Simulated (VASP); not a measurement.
# Li3Zn (Fm-3m) in VASP: notebook, part 2 of 2

VASP 6.6.1.

### Step 3. Single point, r2SCAN

File POSCAR:

```
Li3Zn
1.0
    0.0000000000      3.1718500000      3.1718500000
    3.1718500000      0.0000000000      3.1718500000
    3.1718500000      3.1718500000      0.0000000000
Li Zn
3 1
Direct
    0.2500000000      0.2500000000      0.2500000000
    0.7500000000      0.7500000000      0.7500000000
    0.5000000000      0.5000000000      0.5000000000
    0.0000000000      0.0000000000      0.0000000000
```

File INCAR.step1:

```
PREC = Accurate ; ENCUT = 830
ISMEAR = -1 ; SIGMA = 0.05
LREAL = False ; LASPH = True
NELM = 120 ; NBANDS = 18
GGA = PE ; ALGO = Normal
EDIFF = 1E-5 ; LWAVE = True
LCHARG = False ; GGA_COMPAT = False
```

File INCAR.step2:

```
PREC = Accurate ; ENCUT = 830
EDIFF = 1E-6 ; ISMEAR = -1
SIGMA = 0.05 ; LREAL = False
LASPH = True ; NELM = 120
ALGO = Normal ; ISIF = 2
LWAVE = False ; LCHARG = False
METAGGA = R2SCAN ; LMIXTAU = True
NBANDS = 18 ; ISTART = 1
GGA_COMPAT = False
```

File KPOINTS:

```
Automatic mesh
0
Gamma
  3 3 3
```

Potentials or basis: VASP PAW PBE potentials, release 64 (Li_sv, Zn).

On the command line:

```bash
> cat potpaw_PBE.64/Li_sv/POTCAR potpaw_PBE.64/Zn/POTCAR > POTCAR
> cp INCAR.step1 INCAR
> mpirun -np 1 vasp_std > vasp.out
> cp INCAR.step2 INCAR
> mpirun -np 1 vasp_std > vasp.out
```

OUTCAR:

```text
PREC = Accurate
   ENCUT = 830
   EDIFF = 1E-6
   ISMEAR = -1
   LREAL = False
   LASPH = True
   NELM = 120
   ISIF = 2
   METAGGA = R2SCAN
   ISTART = 1

 ion  position               nearest neighbor table
   1  0.250  0.250  0.250-   4 2.75   4 2.75   4 2.75   4 2.75
   2  0.750  0.750  0.750-   4 2.75   4 2.75   4 2.75   4 2.75
   3  0.500  0.500  0.500-
   4  0.000  0.000  0.000-   2 2.75   2 2.75   2 2.75   1 2.75   2 2.75   1 2.75   1 2.75   1 2.75

  LATTYP: Found a face centered cubic cell.
 ALAT       =     6.3437000000

  Lattice vectors:

 A1 = (   0.0000000000,   3.1718500000,   3.1718500000)
 A2 = (   3.1718500000,   0.0000000000,   3.1718500000)
 A3 = (   3.1718500000,   3.1718500000,   0.0000000000)

Analysis of symmetry for initial positions (statically):
=====================================================================
 Subroutine PRICEL returns:
 Original cell was already a primitive cell.

 Routine SETGRP: Setting up the symmetry group for a
 face centered cubic supercell.

 Subroutine GETGRP returns: Found 48 space group operations
 (whereof 48 operations were pure point group operations)
 out of a pool of 48 trial point group operations.

The static configuration has the point symmetry O_h .

Analysis of symmetry for dynamics (positions and initial velocities):
=====================================================================
 Subroutine PRICEL returns:
 Original cell was already a primitive cell.

 Routine SETGRP: Setting up the symmetry group for a
 face centered cubic supercell.

 Subroutine GETGRP returns: Found 48 space group operations
 (whereof 48 operations were pure point group operations)
 out of a pool of 48 trial point group operations.

The dynamic configuration has the point symmetry O_h .

 Subroutine INISYM returns: Found 48 space group operations
 (whereof 48 operations are pure point group operations),
 and found     1 'primitive' translations

----------------------------------------------------------------------------------------

                                     Primitive cell

  volume of cell :      63.8216

  direct lattice vectors                    reciprocal lattice vectors
     0.000000000  3.171850000  3.171850000    -0.157636710  0.157636710  0.157636710
     3.171850000  0.000000000  3.171850000     0.157636710 -0.157636710  0.157636710
     3.171850000  3.171850000  0.000000000     0.157636710  0.157636710 -0.157636710

  length of vectors
     4.485673288  4.485673288  4.485673288     0.273034792  0.273034792  0.273034792

  position of ions in fractional coordinates (direct lattice)
     0.250000000  0.250000000  0.250000000
     0.750000000  0.750000000  0.750000000
     0.500000000  0.500000000  0.500000000
     0.000000000  0.000000000  0.000000000

  ion indices of the primitive-cell ions
   primitive index   ion index
                 1           1
                 2           2
                 3           3
                 4           4

----------------------------------------------------------------------------------------

 KPOINTS: Automatic mesh

Automatic generation of k-mesh.
 Grid dimensions read from file:
 generate k-points for:    3    3    3

 Generating k-lattice:

  Cartesian coordinates                     Fractional coordinates (reciprocal lattice)
    -0.052545570  0.052545570  0.052545570     0.333333333  0.000000000  0.000000000
     0.052545570 -0.052545570  0.052545570     0.000000000  0.333333333  0.000000000
     0.052545570  0.052545570 -0.052545570     0.000000000  0.000000000  0.333333333

  Length of vectors
     0.091011597  0.091011597  0.091011597

  Shift w.r.t. Gamma in fractional coordinates (k-lattice)
     0.000000000  0.000000000  0.000000000

 Subroutine IBZKPT returns following result:
 ===========================================

 Found      4 irreducible k-points:

 Following reciprocal coordinates:
            Coordinates               Weight
  0.000000  0.000000  0.000000      1.000000
  0.333333  0.000000  0.000000      8.000000
  0.333333  0.333333  0.000000      6.000000
 -0.333333  0.333333  0.000000     12.000000
   k-points           NKPTS =      4   k-points in BZ     NKDIM =      4   number of bands    NBANDS=     18
   number of dos      NEDOS =    301   number of ions     NIONS =      4
   total plane-waves  NPLWV =  74088
   dimension x,y,z NGX =    42 NGY =   42 NGZ =   42
   dimension x,y,z NGXF=    84 NGYF=   84 NGZF=   84
   ions per type =               3   1
   NGX,Y,Z   is equivalent  to a cutoff of  15.57, 15.57, 15.57 a.u.
   NGXF,Y,Z  is equivalent  to a cutoff of  31.13, 31.13, 31.13 a.u.
 SYSTEM =  unknown system
   PREC   = accura    normal or accurate (medium, high low for compatibility)
   ISTART =      1    job   : 0-new  1-cont  2-samecut
   ICHARG =      0    charge: 1-file 2-atom 10-const
   ISPIN  =      1    spin polarized calculation?
   LNONCOLLINEAR =      F non collinear calculations
   LSORBIT =      F    spin-orbit coupling
   LASPH  =      T    aspherical Exc in radial PAW
   ENCUT  =  830.0 eV  61.00 Ry    7.81 a.u.  10.54 10.54 10.54*2*pi/ulx,y,z
   NELM   =    120;   NELMIN=  2; NELMDL=  0     # of ELM steps
   EDIFF  = 0.1E-05   stopping-criterion for ELM
   LREAL  =      F    real-space projection
   EDIFFG = 0.1E-04   stopping-criterion for IOM
   NSW    =      0    number of steps for IOM
   IBRION =     -1    ionic relax: 0-MD 1-quasi-New 2-CG
   NFREE  =      0    steps in history (QN), initial steepest desc. (CG)
   ISIF   =      2    stress and relaxation
   ISYM   =      2    0-nonsym 1-usesym 2-fastsym
   POTIM  = 0.5000    time-step for ionic-motion
   TEBEG  =    0.0;   TEEND  =   0.0 temperature during run
   PSTRESS=    0.0 pullay stress
   NELECT =      21.0000    total number of electrons
   NUPDOWN=      -1.0000    fix difference up-down
   EMIN   =  10.00;   EMAX   =-10.00  energy-range for DOS
   EFERMI =   0.00;   METHOD = LEGACY
   ISMEAR =    -1;   SIGMA  =   0.05  broadening in eV -4-tet -1-fermi 0-gaus
   EFERMI_NEDOS =   21; number of points for ismear=-14 and -15
   IALGO  =     38    algorithm
   IMIX   =      4    mixing-type and parameters
     AMIX     =   0.40;   BMIX     =  1.00
     AMIX_MAG =   1.60;   BMIX_MAG =  1.00
  volume/ion in A,a.u.               =      15.96       107.67
  Fermi-wavevector in a.u.,A,eV,Ry     =   1.130209  2.135785 17.379695  1.277372
  Thomas-Fermi vector in A             =   2.266904
   LORBIT       =      0    0 simple, 1 ext, 2 COOP (PROOUT), +10 PAW based schemes
   METAGGA = R2SCAN    functional components
   LHFCALC =     F    Hartree Fock is set to
   AEXX    =    0.0000 exact exchange contribution
   IVDW    =     0    specifies the selected vdW correction
   LEPSILON=     F    determine dielectric tensor
   LRPA    =     F    only Hartree local field effects (RPA)
 non-spin polarized calculation
  energy-cutoff  :      830.00
  volume of cell :       63.82
 maximum number of plane-waves:      3479
 NGX is ok and might be reduce to    42
   NGX = 21   NGY = 21   NGZ = 21

 number of electron      21.0000002 magnetization

 Free energy of the ion-electron system (eV)
  ---------------------------------------------------
  ext. energy  EPLUGINS =         0.00000000
  ---------------------------------------------------
  free energy    TOTEN  =       -16.54013368 eV

  energy without entropy =      -16.51555512  energy(sigma->0) =      -16.52784440

 E-fermi :   1.5540     XC(G=0):  -9.2120

 val. band max:        1.3343325631   @ k =   0.3333   0.3333   0.0000
 cond. band min:       1.6189729075   @ k =   0.3333   0.3333   0.0000
 fundamental gap:      0.2846403444
 Fermi energy:         1.5540441332

 k-point     1 :       0.0000    0.0000    0.0000
  band No.  band energies     occupation
      1     -46.4344      2.00000
      2     -46.0694      2.00000
      3     -46.0576      2.00000
      4      -5.7301      2.00000
      5      -5.7301      2.00000
      6      -5.7301      2.00000
[... 10 lines left out ...]
     17       8.2852      0.00000
     18       8.2855      0.00000

 k-point     2 :       0.3333    0.0000    0.0000
  band No.  band energies     occupation
      1     -46.4331      2.00000
      2     -46.0671      2.00000
      3     -46.0610      2.00000
      4      -5.7215      2.00000
      5      -5.7168      2.00000
      6      -5.7168      2.00000
[... 10 lines left out ...]
     17       9.4699      0.00000
     18       9.4699      0.00000

 k-point     3 :       0.3333    0.3333    0.0000
  band No.  band energies     occupation
      1     -46.4326      2.00000
      2     -46.0674      2.00000
      3     -46.0610      2.00000
      4      -5.7296      2.00000
      5      -5.7179      2.00000
      6      -5.6807      2.00000
[... 10 lines left out ...]
     17      12.3373      0.00000
     18      12.5256      0.00000

 k-point     4 :      -0.3333    0.3333    0.0000
  band No.  band energies     occupation
      1     -46.4322      2.00000
      2     -46.0645      2.00000
      3     -46.0643      2.00000
      4      -5.7256      2.00000
      5      -5.6863      2.00000
      6      -5.6845      2.00000
[... 10 lines left out ...]
     17      10.4300      0.00000
     18      11.7404      0.00000

------------------------ aborting loop because EDIFF is reached ----------------------------------------

  FORCE on cell =-STRESS in cart. coord.  units (eV):
  Direction    XX          YY          ZZ          XY          YZ          ZX
  --------------------------------------------------------------------------------------
  -------------------------------------------------------------------------------------
  Total        0.4252166      0.4252166      0.4252166      0.0000000      0.0000000      0.0000000
  in kB       10.6746313     10.6746313     10.6746313      0.0000000      0.0000000      0.0000000
  external PRESSURE =      10.6746313 kB  Pullay stress =       0.0000000 kB

 VOLUME and BASIS-vectors are now :
 -----------------------------------------------------------------------------
  energy-cutoff  :      830.00
  volume of cell :       63.82
      direct lattice vectors                 reciprocal lattice vectors
     0.000000000  3.171850000  3.171850000    -0.157636710  0.157636710  0.157636710
     3.171850000  0.000000000  3.171850000     0.157636710 -0.157636710  0.157636710
     3.171850000  3.171850000  0.000000000     0.157636710  0.157636710 -0.157636710

 POSITION                                       TOTAL-FORCE (eV/Angst)
 -----------------------------------------------------------------------------------
      1.58593      1.58593      1.58593         0.000000      0.000000      0.000000
      4.75778      4.75778      4.75778        -0.000000     -0.000000      0.000000
      3.17185      3.17185      3.17185         0.000000      0.000000     -0.000000
      0.00000      0.00000      0.00000         0.000000      0.000000     -0.000000
 -----------------------------------------------------------------------------------
    total drift:                               -0.000000      0.000000      0.000000

  FREE ENERGIE OF THE ION-ELECTRON SYSTEM (eV)
  ---------------------------------------------------
  free  energy   TOTEN  =       -16.5401336764 eV

  energy  without entropy=      -16.5155551232  energy(sigma->0) =      -16.52784440
```

Run time: 40 s. Hardware: 1 thread of Intel Xeon Platinum 8488C (Sapphire Rapids), shared host; peak memory 0.28 GiB.

What came out:

```yaml
Free_energy: -16.5401 eV
Pressure: 1.1 GPa
Band_gap_on_the_k_mesh: zero (an odd number of electrons rules out a gap without spin polarisation)
```

Caveat: the k points lie up to 0.57 Å⁻¹ apart, too coarse for converged energies and pressures of a metal; the PAW data sets were made with another functional, which shifts forces and pressure a little.
